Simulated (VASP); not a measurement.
# BaPbO3 in VASP: further runs, part 2 of 2

VASP 6.6.1.

## (3) Single point, PBEsol

Input file INCAR:

```
PREC = Accurate
ENCUT = 520
EDIFF = 1E-6
ISMEAR = 0
SIGMA = 0.01
LREAL = F
LASPH = T
NELM = 80
ALGO = Normal
ISIF = 2
LWAVE = F
LCHARG = F
GGA = PS
NBANDS = 53
```

Input file KPOINTS:

```
Automatic mesh
0
Gamma
  6 6 7
```

Input file POSCAR:

```
BaPbO3
1.0
    4.2884762015     -4.2566372212      0.0110620418
    4.2884762015      4.2566372212      0.0110620418
   -4.2362170488      0.0000000000      4.2798871232
Ba Pb O
2 2 6
Direct
    0.7429653914      0.7429653914      0.9931122285
    0.2570346086      0.2570346086      0.0068877715
    0.0000000000      0.5000000000      0.5000000000
    0.5000000000      0.0000000000      0.5000000000
    0.7076431810      0.2923568190      0.0000000000
    0.2923568190      0.7076431810      0.0000000000
    0.8239747414      0.8239747414      0.5729754674
    0.1760252586      0.1760252586      0.4270245326
    0.2931016018      0.7068983982      0.5000000000
    0.7068983982      0.2931016018      0.5000000000
```

Potentials or basis: VASP PAW PBE potentials, release 64 (Ba_sv, Pb_d, O).

Run with:

```console
$ cat potpaw_PBE.64/Ba_sv/POTCAR potpaw_PBE.64/Pb_d/POTCAR potpaw_PBE.64/O/POTCAR > POTCAR
$ mpirun -np 1 vasp_std > vasp.out
```

OUTCAR:

```text
PREC = Accurate
   ENCUT = 520
   EDIFF = 1E-6
   ISMEAR = 0
   LREAL = F
   LASPH = T
   NELM = 80
   ISIF = 2
   GGA = PS

 ion  position               nearest neighbor table
   1  0.743  0.743  0.993-   8 2.65   9 2.75  10 2.75   6 2.76   5 2.76   7 3.04   7 3.06   5 3.31
                             6 3.31   9 3.31  10 3.31   4 3.69   3 3.69   3 3.69   4 3.69   4 3.69
   2  0.257  0.257  0.007-   7 2.65   9 2.75  10 2.75   6 2.76   5 2.76   8 3.04   8 3.06   6 3.31
                             5 3.31   9 3.31  10 3.31   4 3.69   3 3.69   4 3.69   3 3.69   4 3.69
   3  0.000  0.500  0.500-   9 2.18  10 2.18   6 2.18   5 2.18   8 2.18   7 2.18   1 3.69   2 3.69
                             2 3.69   1 3.69   1 3.69   2 3.69   1 3.76   2 3.76
   4  0.500  0.000  0.500-   9 2.18  10 2.18   5 2.18   6 2.18   8 2.18   7 2.18   1 3.69   2 3.69
                             2 3.69   1 3.69   1 3.69   2 3.69   2 3.76   1 3.76
   5  0.708  0.292  0.000-   3 2.18   4 2.18   1 2.76   2 2.76   2 3.31   1 3.31
   6  0.292  0.708  0.000-   4 2.18   3 2.18   1 2.76   2 2.76   2 3.31   1 3.31
   7  0.824  0.824  0.573-   3 2.18   4 2.18   2 2.65   1 3.04   1 3.06
   8  0.176  0.176  0.427-   3 2.18   4 2.18   1 2.65   2 3.04   2 3.06
   9  0.293  0.707  0.500-   3 2.18   4 2.18   1 2.75   2 2.75   2 3.31   1 3.31
  10  0.707  0.293  0.500-   3 2.18   4 2.18   1 2.75   2 2.75   2 3.31   1 3.31

  LATTYP: Found a base centered monoclinic cell.
 ALAT       =     8.5769809373
 B/A-ratio  =     0.9925723870
 C/A-ratio  =     0.7020971863
 COS(beta)  =    -0.7016358990

  Lattice vectors:

 A1 = (   4.2884762015,  -4.2566372212,   0.0110620418)
 A2 = (   4.2884762015,   4.2566372212,   0.0110620418)
 A3 = (  -4.2362170488,   0.0000000000,   4.2798871232)

Analysis of symmetry for initial positions (statically):
=====================================================================
 Subroutine PRICEL returns:
 Original cell was already a primitive cell.

 Routine SETGRP: Setting up the symmetry group for a
 base centered monoclinic supercell.

 Subroutine GETGRP returns: Found  4 space group operations
 (whereof  4 operations were pure point group operations)
 out of a pool of  4 trial point group operations.

The static configuration has the point symmetry C_2h.
[... 162 lines left out ...]
  energy-cutoff  :      520.00
  volume of cell :      156.65
 maximum number of plane-waves:      4239
 NGX is ok and might be reduce to    48
   NGX = 23   NGY = 23   NGZ = 23

 number of electron      84.0000007 magnetization

 Free energy of the ion-electron system (eV)
  ---------------------------------------------------
  ext. energy  EPLUGINS =         0.00000000
  ---------------------------------------------------
  free energy    TOTEN  =       -61.03383760 eV

  energy without entropy =      -61.03383760  energy(sigma->0) =      -61.03383760

 E-fermi :   3.3053     XC(G=0): -10.8732

 val. band max:        3.2414581153   @ k =   0.0000   0.0000   0.0000
 cond. band min:       3.5264023745   @ k =   0.0000   0.0000   0.0000
 fundamental gap:      0.2849442592
 Fermi energy:         3.3053293775

 k-point     1 :       0.0000    0.0000    0.0000
  band No.  band energies     occupation
      1     -21.5477      2.00000
      2     -21.4198      2.00000
      3     -14.2032      2.00000
      4     -14.1723      2.00000
      5     -13.8810      2.00000
      6     -12.8942      2.00000
[... 1333 lines left out ...]
     52      11.1557      0.00000
     53      11.3228      0.00000

 [... further k-points ...]

------------------------ aborting loop because EDIFF is reached ----------------------------------------

  FORCE on cell =-STRESS in cart. coord.  units (eV):
  Direction    XX          YY          ZZ          XY          YZ          ZX
  --------------------------------------------------------------------------------------
  -------------------------------------------------------------------------------------
  Total        1.0870548      0.9654984      1.0827834      0.0000000      0.0000000      0.1796025
  in kB       11.1178975      9.8746741     11.0742109      0.0000000      0.0000000      1.8368918
  external PRESSURE =      10.6889275 kB  Pullay stress =       0.0000000 kB

 VOLUME and BASIS-vectors are now :
 -----------------------------------------------------------------------------
  energy-cutoff  :      520.00
  volume of cell :      156.65
      direct lattice vectors                 reciprocal lattice vectors
     4.288476201 -4.256637221  0.011062042     0.116294611 -0.117463616  0.115107992
     4.288476201  4.256637221  0.011062042     0.116294611  0.117463616  0.115107992
    -4.236217049  0.000000000  4.279887123    -0.000601163  0.000000000  0.233055992

 POSITION                                       TOTAL-FORCE (eV/Angst)
 -----------------------------------------------------------------------------------
      2.16534      0.00000      4.26685         0.013767      0.000000      0.012994
      2.17540      0.00000      0.03517        -0.013767      0.000000     -0.012994
      0.02613      2.12832      2.14547        -0.000000      0.000000      0.000000
      0.02613     -2.12832      2.14547        -0.000000      0.000000      0.000000
      4.28848     -1.76772      0.01106        -0.000000     -0.061432      0.000000
      4.28848      1.76772      0.01106        -0.000000      0.061432      0.000000
      4.63994      0.00000      2.47050        -0.058045      0.000000     -0.055437
     -0.29921      0.00000      1.83151         0.058045      0.000000      0.055437
      2.17037      1.76138      2.15101        -0.000000      0.062757      0.000000
      2.17037     -1.76138      2.15101        -0.000000     -0.062757      0.000000
 -----------------------------------------------------------------------------------
    total drift:                               -0.000000     -0.000000      0.000000

  FREE ENERGIE OF THE ION-ELECTRON SYSTEM (eV)
  ---------------------------------------------------
  free  energy   TOTEN  =       -61.0338376042 eV

  energy  without entropy=      -61.0338376042  energy(sigma->0) =      -61.03383760
```

OSZICAR:

```text
N       E                     dE             d eps       ncg     rms          rms(c)
DAV:   1     0.105463724191E+04    0.10546E+04   -0.40588E+04  8064   0.174E+03
DAV:   2     0.952479171733E+02   -0.95939E+03   -0.90032E+03  8872   0.475E+02
DAV:   3    -0.593169976429E+02   -0.15456E+03   -0.15042E+03  9795   0.208E+02
DAV:   4    -0.691534826111E+02   -0.98365E+01   -0.97611E+01 12040   0.520E+01
DAV:   5    -0.694273044333E+02   -0.27382E+00   -0.27339E+00 12131   0.759E+00    0.172E+01
DAV:   6    -0.612269046975E+02    0.82004E+01   -0.39170E+01 11554   0.490E+01    0.830E+00
DAV:   7    -0.611373883750E+02    0.89516E-01   -0.33654E+00  9110   0.892E+00    0.409E+00
DAV:   8    -0.610529707310E+02    0.84418E-01   -0.60514E-01 12205   0.446E+00    0.106E+00
DAV:   9    -0.610319221068E+02    0.21049E-01   -0.92844E-02 12672   0.269E+00    0.295E-01
DAV:  10    -0.610334412955E+02   -0.15192E-02   -0.13195E-02  9777   0.534E-01    0.161E-01
DAV:  11    -0.610338433786E+02   -0.40208E-03   -0.12823E-03 13227   0.343E-01    0.379E-02
DAV:  12    -0.610338345522E+02    0.88264E-05   -0.25174E-04 12915   0.145E-01    0.148E-02
DAV:  13    -0.610338384870E+02   -0.39348E-05   -0.30202E-05 12254   0.374E-02    0.857E-03
DAV:  14    -0.610338376042E+02    0.88281E-06   -0.50629E-06 10129   0.127E-02
   1 F= -.61033838E+02 E0= -.61033838E+02  d E =-.443409E-22
```

stdout:

```text
POSCAR found type information on POSCAR BaPbO
 POSCAR found :  3 types and      10 ions
 scaLAPACK will be used
 -----------------------------------------------------------------------------
|                                                                             |
|                                                                             |
|     You enforced a specific xc type in the INCAR file but a different       |
|     I HOPE YOU KNOW WHAT YOU ARE DOING!                                     |
|                                                                             |
 -----------------------------------------------------------------------------

 LDA part: xc-table for (Slater+PW92), standard interpolation
 POSCAR, INCAR and KPOINTS ok, starting setup
 FFT: planning ... GRIDC
 FFT: planning ... GRID_SOFT
 FFT: planning ... GRID
 WAVECAR not read
 entering main loop
```

Run time: 13 min. Hardware: 1 thread of Intel Xeon Platinum 8488C (Sapphire Rapids), shared host; peak memory 0.66 GiB.

Results:

| Item | Value |
| --- | --- |
| Free energy | -61.0338 eV |
| Pressure | 1.1 GPa |
| Largest force | 0.080 eV/Å |
| Band gap on the k mesh | 0.28 eV |

Forces on the atoms (eV/Å):
```
Ba   0.014  0.000  0.013
Ba  -0.014  0.000 -0.013
Pb   0.000  0.000  0.000
Pb   0.000  0.000  0.000
O    0.000 -0.061  0.000
O    0.000  0.061  0.000
O   -0.058  0.000 -0.055
O    0.058  0.000  0.055
O    0.000  0.063  0.000
O    0.000 -0.063  0.000
```

Stress tensor (GPa, compression positive):
```
1.11 0.00 0.18
0.00 0.99 0.00
0.18 0.00 1.11
```

Caveat: the PAW data sets were made with another functional, which shifts forces and pressure a little; spin-orbit coupling is left out, which moves the levels of the heavy elements; an odd mesh through Γ misses points on the zone boundary, where band edges can lie.
